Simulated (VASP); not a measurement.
# RbMnF3 (Pm-3m) in VASP: notebook

The runs below take RbMnF3 through single point, with PBEsol+U.

Program: VASP 6.6.1. These are calculated values, not measurements. Logs are shortened: lines on timing, memory, paths and dates and some standing lists are left out, and cuts for length are marked.

**1. The cell of the first run**

It takes space group Pm-3m (No. 221, cubic). The conventional cell has a = 4.232 Å, b = 4.232 Å, c = 4.232 Å, α = 90.00°, β = 90.00°, γ = 90.00°. Within 3.9 Å of Rb (site symmetry m-3m) lie 12 F at 2.99 Å and 8 Mn at 3.67 Å. Within 2.8 Å of Mn (site symmetry m-3m) lie 6 F at 2.12 Å. Within 2.8 Å of F (site symmetry 4/mmm) lie 2 Mn at 2.12 Å.

**2. Single point, PBEsol+U, collinear spin, ferromagnetic start**

File INCAR:

```
PREC     = Accurate       # precision mode
ENCUT    = 520            # plane-wave cutoff, eV
EDIFF    = 1E-6           # SCF threshold, eV
ISMEAR   = -1             # smearing method
SIGMA    = 0.05           # smearing width, eV
LREAL    = F              # projectors in reciprocal space
LASPH    = T              # aspherical terms in the spheres
NELM     = 150            # most SCF steps
ALGO     = Normal         # electronic algorithm
ISIF     = 2              # what is computed and relaxed
LWAVE    = F              # write WAVECAR
LCHARG   = F              # write CHGCAR
ISPIN    = 2              # spin polarisation
MAGMOM   = 0 2.8 0 0 0    # initial moments
LORBIT   = 11             # projections on sites
LMAXMIX  = 4              # l up to which the mixer works
LDAU     = T              # DFT+U
LDAUTYPE = 2            
LDAUL    = -1 2 -1        # shell
LDAUU    = 0 2 0          # U, eV
LDAUJ    = 0 0 0        
LDAUPRINT= 1            
GGA      = PS             # functional
NBANDS   = 34             # bands
```

File KPOINTS:

```
Automatic mesh
0
Gamma
  6 6 6
```

File POSCAR:

```
RbMnF3
1.0
    4.2324721400      0.0000000000      0.0000000000
    0.0000000000      4.2324721400      0.0000000000
    0.0000000000      0.0000000000      4.2324721400
Rb Mn F
1 1 3
Direct
    0.0000000000      0.0000000000      0.0000000000
    0.5000000000      0.5000000000      0.5000000000
    0.5000000000      0.0000000000      0.5000000000
    0.5000000000      0.5000000000      0.0000000000
    0.0000000000      0.5000000000      0.5000000000
```

Potentials or basis: VASP PAW PBE potentials, release 64 (Rb_sv, Mn_pv, F).

Command:

```
$ cat potpaw_PBE.64/Rb_sv/POTCAR potpaw_PBE.64/Mn_pv/POTCAR potpaw_PBE.64/F/POTCAR > POTCAR
$ mpirun -np 1 vasp_std > vasp.out
```

OUTCAR:

```text
PREC = Accurate
   ENCUT = 520
   EDIFF = 1E-6
   ISMEAR = -1
   LREAL = F
   LASPH = T
   NELM = 150
   ISIF = 2
   ISPIN = 2
   LORBIT = 11
   GGA = PS

 ion  position               nearest neighbor table
   1  0.000  0.000  0.000-   3 2.99   4 2.99   5 2.99   3 2.99   5 2.99   4 2.99   5 2.99   5 2.99
                             3 2.99   4 2.99   3 2.99   4 2.99   2 3.67   2 3.67   2 3.67   2 3.67
   2  0.500  0.500  0.500-   3 2.12   4 2.12   5 2.12   4 2.12   3 2.12   5 2.12   1 3.67   1 3.67
                             1 3.67   1 3.67   1 3.67   1 3.67   1 3.67   1 3.67
   3  0.500  0.000  0.500-   2 2.12   2 2.12   1 2.99   1 2.99   1 2.99   1 2.99
   4  0.500  0.500  0.000-   2 2.12   2 2.12   1 2.99   1 2.99   1 2.99   1 2.99
   5  0.000  0.500  0.500-   2 2.12   2 2.12   1 2.99   1 2.99   1 2.99   1 2.99

  LATTYP: Found a simple cubic cell.
 ALAT       =     4.2324721400

  Lattice vectors:

 A1 = (   4.2324721400,   0.0000000000,   0.0000000000)
 A2 = (   0.0000000000,   4.2324721400,   0.0000000000)
 A3 = (   0.0000000000,   0.0000000000,   4.2324721400)

Analysis of symmetry for initial positions (statically):
=====================================================================
 Subroutine PRICEL returns:
 Original cell was already a primitive cell.

 Routine SETGRP: Setting up the symmetry group for a
 simple cubic supercell.

 Subroutine GETGRP returns: Found 48 space group operations
 (whereof 48 operations were pure point group operations)
 out of a pool of 48 trial point group operations.

The static configuration has the point symmetry O_h .

Analysis of symmetry for dynamics (positions and initial velocities):
=====================================================================
 Subroutine PRICEL returns:
 Original cell was already a primitive cell.

 Routine SETGRP: Setting up the symmetry group for a
 simple cubic supercell.

 Subroutine GETGRP returns: Found 48 space group operations
 (whereof 48 operations were pure point group operations)
 out of a pool of 48 trial point group operations.

The dynamic configuration has the point symmetry O_h .

Analysis of structural, dynamic, and magnetic symmetry:
=====================================================================
 Subroutine PRICEL returns:
 Original cell was already a primitive cell.

 Routine SETGRP: Setting up the symmetry group for a
 simple cubic supercell.

 Subroutine GETGRP returns: Found 48 space group operations
 (whereof 48 operations were pure point group operations)
 out of a pool of 48 trial point group operations.

The overall configuration has the point symmetry O_h .

 Subroutine INISYM returns: Found 48 space group operations
 (whereof 48 operations are pure point group operations),
 and found     1 'primitive' translations

----------------------------------------------------------------------------------------

                                     Primitive cell

  volume of cell :      75.8197

  direct lattice vectors                    reciprocal lattice vectors
     4.232472140  0.000000000  0.000000000     0.236268537  0.000000000  0.000000000
     0.000000000  4.232472140  0.000000000     0.000000000  0.236268537  0.000000000
     0.000000000  0.000000000  4.232472140     0.000000000  0.000000000  0.236268537

  length of vectors
     4.232472140  4.232472140  4.232472140     0.236268537  0.236268537  0.236268537

  position of ions in fractional coordinates (direct lattice)
     0.000000000  0.000000000  0.000000000
     0.500000000  0.500000000  0.500000000
     0.500000000  0.000000000  0.500000000
     0.500000000  0.500000000  0.000000000
     0.000000000  0.500000000  0.500000000

  ion indices of the primitive-cell ions
[... 93 lines left out ...]
     AMIX_MAG =   1.60;   BMIX_MAG =  1.00
  volume/ion in A,a.u.               =      15.16       102.33
  Fermi-wavevector in a.u.,A,eV,Ry     =   1.355096  2.560761 24.984193  1.836286
  Thomas-Fermi vector in A             =   2.482213
   LORBIT       =     11    0 simple, 1 ext, 2 COOP (PROOUT), +10 PAW based schemes
 LDA+U is selected, type is set to LDAUTYPE =  2
   angular momentum for each species LDAUL =    -1    2   -1
   U (eV)           for each species LDAUU =   0.0  2.0  0.0
   J (eV)           for each species LDAUJ =   0.0  0.0  0.0
   GGA     = PS    functional components
   LHFCALC =     F    Hartree Fock is set to
   AEXX    =    0.0000 exact exchange contribution
   IVDW    =     0    specifies the selected vdW correction
   LEPSILON=     F    determine dielectric tensor
   LRPA    =     F    only Hartree local field effects (RPA)
 spin polarized calculation
  energy-cutoff  :      520.00
  volume of cell :       75.82
 maximum number of plane-waves:      2054
 NGX is ok and might be reduce to    32
   NGX = 15   NGY = 15   NGZ = 15

atom =   2  type =  2  l = 2

 onsite density matrix

spin component  1

  0.9404  0.0000  0.0000 -0.0000 -0.0000
  0.0000  0.9404  0.0000 -0.0000 -0.0000
  0.0000  0.0000  0.9791  0.0000  0.0000
 -0.0000 -0.0000  0.0000  0.9404  0.0000
 -0.0000 -0.0000  0.0000  0.0000  0.9791

spin component  2

  0.0188 -0.0000 -0.0000  0.0000  0.0000
 -0.0000  0.0188 -0.0000  0.0000 -0.0000
 -0.0000 -0.0000  0.0693  0.0000 -0.0000
  0.0000  0.0000  0.0000  0.0188 -0.0000
  0.0000 -0.0000 -0.0000 -0.0000  0.0693

 occupancies and eigenvectors

  o =  0.0188  v =  0.0000  0.0000  0.0000  0.0000  0.0000  1.0000  0.0000  0.0000  0.0000  0.0000      0.0000  0.0000  0.0000  0.0000  0.0000  0.0000  0.0000  0.0000  0.0000  0.0000
  o =  0.0188  v =  0.0000  0.0000  0.0000  0.0000  0.0000  0.0000 -1.0000  0.0000 -0.0056 -0.0000      0.0000  0.0000  0.0000  0.0000  0.0000  0.0000  0.0000  0.0000  0.0000  0.0000
  o =  0.0188  v =  0.0000  0.0000  0.0000  0.0000  0.0000  0.0000 -0.0056  0.0000  1.0000  0.0000      0.0000  0.0000  0.0000  0.0000  0.0000  0.0000  0.0000  0.0000  0.0000  0.0000
  o =  0.0693  v =  0.0000  0.0000  0.0000  0.0000  0.0000  0.0000 -0.0000  0.0149 -0.0000  0.9999      0.0000  0.0000  0.0000  0.0000  0.0000  0.0000  0.0000  0.0000  0.0000  0.0000
  o =  0.0693  v =  0.0000  0.0000  0.0000  0.0000  0.0000  0.0000  0.0000  0.9999 -0.0000 -0.0149      0.0000  0.0000  0.0000  0.0000  0.0000  0.0000  0.0000  0.0000  0.0000  0.0000
  o =  0.9404  v =  1.0000  0.0000  0.0000  0.0000  0.0000  0.0000  0.0000  0.0000  0.0000  0.0000      0.0000  0.0000  0.0000  0.0000  0.0000  0.0000  0.0000  0.0000  0.0000  0.0000
  o =  0.9404  v =  0.0000 -0.0055 -0.0000  1.0000  0.0000  0.0000  0.0000  0.0000  0.0000  0.0000      0.0000  0.0000  0.0000  0.0000  0.0000  0.0000  0.0000  0.0000  0.0000  0.0000
  o =  0.9404  v =  0.0000  1.0000 -0.0000  0.0055  0.0000  0.0000  0.0000  0.0000  0.0000  0.0000      0.0000  0.0000  0.0000  0.0000  0.0000  0.0000  0.0000  0.0000  0.0000  0.0000
  o =  0.9791  v =  0.0000  0.0000  1.0000  0.0000 -0.0018  0.0000  0.0000  0.0000  0.0000  0.0000      0.0000  0.0000  0.0000  0.0000  0.0000  0.0000  0.0000  0.0000  0.0000  0.0000
  o =  0.9791  v =  0.0000 -0.0000  0.0018 -0.0000  1.0000  0.0000  0.0000  0.0000  0.0000  0.0000      0.0000  0.0000  0.0000  0.0000  0.0000  0.0000  0.0000  0.0000  0.0000  0.0000

 number of electron      42.9999971 magnetization       4.9999906

 Free energy of the ion-electron system (eV)
  ---------------------------------------------------
  ext. energy  EPLUGINS =         0.00000000
  ---------------------------------------------------
  free energy    TOTEN  =       -28.73495735 eV

  energy without entropy =      -28.73495735  energy(sigma->0) =      -28.73495735

 E-fermi :   3.3382     XC(G=0):  -9.8311

 val. band max:        2.2852694824   @ k =   0.5000   0.5000   0.5000
 cond. band min:       4.3587983272   @ k =   0.0000   0.0000   0.0000
 fundamental gap:      2.0735288448
 Fermi energy:         3.3382222053

 spin component 1

 k-point     1 :       0.0000    0.0000    0.0000
  band No.  band energies     occupation
      1     -47.1803      1.00000
      2     -47.1803      1.00000
      3     -47.1803      1.00000
      4     -23.8204      1.00000
      5     -21.1950      1.00000
      6     -20.8582      1.00000
[... 709 lines left out ...]
     32      13.0324      0.00000
     33      13.0324      0.00000
 Fermi energy:         3.3382222053

 spin component 2

 k-point     1 :       0.0000    0.0000    0.0000
  band No.  band energies     occupation
      1     -42.2417      1.00000
      2     -42.2417      1.00000
      3     -42.2417      1.00000
      4     -23.8171      1.00000
      5     -21.0618      1.00000
      6     -20.7108      1.00000
[... 709 lines left out ...]
     32      13.2579      0.00000
     33      13.2579      0.00000
 [bands above 33 left out]

------------------------ aborting loop because EDIFF is reached ----------------------------------------

  FORCE on cell =-STRESS in cart. coord.  units (eV):
  Direction    XX          YY          ZZ          XY          YZ          ZX
  --------------------------------------------------------------------------------------
  -------------------------------------------------------------------------------------
  Total       -0.0459979     -0.0459979     -0.0459979     -0.0000000      0.0000000     -0.0000000
  in kB       -0.9720000     -0.9720000     -0.9720000     -0.0000000      0.0000000     -0.0000000
  external PRESSURE =      -0.9720000 kB  Pullay stress =       0.0000000 kB

 VOLUME and BASIS-vectors are now :
 -----------------------------------------------------------------------------
  energy-cutoff  :      520.00
  volume of cell :       75.82
      direct lattice vectors                 reciprocal lattice vectors
     4.232472140  0.000000000  0.000000000     0.236268537  0.000000000  0.000000000
     0.000000000  4.232472140  0.000000000     0.000000000  0.236268537  0.000000000
     0.000000000  0.000000000  4.232472140     0.000000000  0.000000000  0.236268537

 POSITION                                       TOTAL-FORCE (eV/Angst)
 -----------------------------------------------------------------------------------
      0.00000      0.00000      0.00000         0.000000      0.000000      0.000000
      2.11624      2.11624      2.11624         0.000000      0.000000      0.000000
      2.11624      0.00000      2.11624         0.000000      0.000000      0.000000
      2.11624      2.11624      0.00000         0.000000      0.000000      0.000000
      0.00000      2.11624      2.11624         0.000000      0.000000      0.000000
 -----------------------------------------------------------------------------------
    total drift:                                0.000000     -0.000000     -0.000000

  FREE ENERGIE OF THE ION-ELECTRON SYSTEM (eV)
  ---------------------------------------------------
  free  energy   TOTEN  =       -28.7349573529 eV

  energy  without entropy=      -28.7349573529  energy(sigma->0) =      -28.73495735

 total charge

# of ion       s       p       d       tot
------------------------------------------
    1        1.935   5.358   0.023   7.316
    2        0.174   6.159   4.955  11.287
    3        1.730   4.350   0.000   6.081
    4        1.730   4.350   0.000   6.081
    5        1.730   4.350   0.000   6.081
--------------------------------------------------
tot          7.300  24.568   4.978  36.846

 magnetization (x)

# of ion       s       p       d       tot
------------------------------------------
    1       -0.000   0.000   0.000   0.000
    2        0.026   0.025   4.575   4.625
    3        0.005   0.046   0.000   0.052
    4        0.005   0.046   0.000   0.052
    5        0.005   0.046   0.000   0.052
--------------------------------------------------
tot          0.042   0.163   4.575   4.780
```

Run time: 32 s. Hardware: 1 thread of Intel Xeon 6975P-C (Granite Rapids), shared host; peak memory 0.24 GiB.

Results:

```yaml
Free_energy: -28.7350 eV
Pressure: -0.1 GPa
Band_gap_on_the_k_mesh: 2.07 eV, indirect (least direct gap 3.56 eV)
Net_moment: 5.00 μB per cell
Site_moments: Rb +0.00; Mn +4.62; F +0.05 μB
Valence_electrons_inside_the_program's_atomic_spheres: Rb 7.32; Mn 11.29; F 6.08
```

Levels at points of the mesh, in eV from the valence-band top:
Spin up:
```tsv
k point	band 21	band 22	band 23	band 24	band 25	band 26	band 27	band 28
(0.00, 0.00, 0.00)	-2.85	-2.85	-2.33	-2.33	2.07	5.67	5.67	8.43
(0.50, 0.00, 0.00)	-2.32	-2.16	-2.16	-1.15	5.15	5.29	6.64	8.24
(0.50, 0.50, 0.00)	-2.16	-1.90	-1.85	0.00	5.70	7.12	7.70	7.70
(0.50, 0.50, 0.50)	-1.85	-1.85	0.00	0.00	5.55	5.55	5.55	8.51
```
Spin down:
| k point | band 17 | band 18 | band 19 | band 20 | band 21 | band 22 |
| --- | --- | --- | --- | --- | --- | --- |
| (0.00, 0.00, 0.00) | -4.06 | -4.06 | -4.06 | 2.76 | 3.05 | 3.05 |
| (0.50, 0.00, 0.00) | -4.51 | -4.29 | -4.29 | 3.15 | 3.59 | 3.59 |
| (0.50, 0.50, 0.00) | -4.38 | -4.38 | -3.85 | 3.56 | 3.56 | 3.92 |
| (0.50, 0.50, 0.50) | -3.83 | -3.83 | -3.83 | 3.95 | 3.95 | 3.95 |

Eigenvalues of the final occupation matrices:
```csv
site,spin,trace,eigenvalues
site 2 d,1,4.78,0.94 0.94 0.94 0.98 0.98
site 2 d,2,0.20,0.02 0.02 0.02 0.07 0.07
```

Caveat: the PAW data sets were made with another functional, which shifts forces and pressure a little; a cell with one magnetic atom can't hold antiferromagnetic order, which such compounds often take. A k mesh can miss the band edges.

**3. Single point, PBEsol+U, collinear spin, ferromagnetic start**

File INCAR:

```
PREC = Accurate
ENCUT = 520
EDIFF = 1E-7
ISMEAR = -1
SIGMA = 0.05
LREAL = False
LASPH = True
NELM = 150
ALGO = Normal
ISIF = 2
LWAVE = False
LCHARG = False
ISPIN = 2
MAGMOM = 0 2.8 0 0 0
LORBIT = 11
LMAXMIX = 4
LDAU = True
LDAUTYPE = 2
LDAUL = -1 2 -1
LDAUU = 0 4 0
LDAUJ = 0 0 0
LDAUPRINT = 1
GGA = PS
NBANDS = 34
```

KPOINTS is that of step 2.

POSCAR is that of step 2.

Potentials or basis: VASP PAW PBE potentials, release 64 (Rb_sv, Mn_pv, F).

Command:

```
$ cat potpaw_PBE.64/Rb_sv/POTCAR potpaw_PBE.64/Mn_pv/POTCAR potpaw_PBE.64/F/POTCAR > POTCAR
$ mpirun -np 1 vasp_std > vasp.out
```

Run time: 35 s. Hardware: 1 thread of Intel Xeon 6975P-C (Granite Rapids), shared host; peak memory 0.24 GiB.

Results (log left out):

```yaml
Free_energy: -28.3658 eV
Pressure: 0.2 GPa
Band_gap_on_the_k_mesh: 2.69 eV, indirect (least direct gap 5.01 eV)
Net_moment: 5.00 μB per cell
Site_moments: Rb +0.00; Mn +4.68; F +0.04 μB
Valence_electrons_inside_the_program's_atomic_spheres: Rb 7.32; Mn 11.29; F 6.08
```

Levels at points of the mesh, in eV from the valence-band top:
Spin up:
| k point | band 20 | band 21 | band 22 | band 23 | band 24 | band 25 | band 26 | band 27 | band 28 | band 29 |
| --- | --- | --- | --- | --- | --- | --- | --- | --- | --- | --- |
| (0.00, 0.00, 0.00) | -3.08 | -3.08 | -3.08 | -2.66 | -2.66 | 2.69 | 6.28 | 6.28 | 9.04 | 9.16 |
| (0.50, 0.00, 0.00) | -3.06 | -2.65 | -2.19 | -2.19 | -1.24 | 5.74 | 5.91 | 7.25 | 8.86 | 8.86 |
| (0.50, 0.50, 0.00) | -2.20 | -2.20 | -2.06 | -1.98 | 0.00 | 6.31 | 7.74 | 8.33 | 8.33 | 9.43 |
| (0.50, 0.50, 0.50) | -1.91 | -1.91 | -1.91 | 0.00 | 0.00 | 6.17 | 6.17 | 6.17 | 9.15 | 10.15 |
Spin down:
```tsv
k point	band 17	band 18	band 19	band 20	band 21	band 22
(0.00, 0.00, 0.00)	-3.44	-3.44	-3.44	3.38	4.48	4.48
(0.50, 0.00, 0.00)	-3.87	-3.67	-3.67	4.62	5.07	5.07
(0.50, 0.50, 0.00)	-3.76	-3.76	-3.22	5.01	5.01	5.26
(0.50, 0.50, 0.50)	-3.21	-3.21	-3.21	5.45	5.45	5.45
```

Eigenvalues of the final occupation matrices:
```csv
site,spin,trace,eigenvalues
site 2 d,1,4.81,0.95 0.95 0.95 0.98 0.98
site 2 d,2,0.17,0.02 0.02 0.02 0.06 0.06
```

Caveat: the PAW data sets were made with another functional, which shifts forces and pressure a little; a cell with one magnetic atom can't hold antiferromagnetic order, which such compounds often take. A k mesh can miss the band edges.

(Continued in part 2 of 2.)
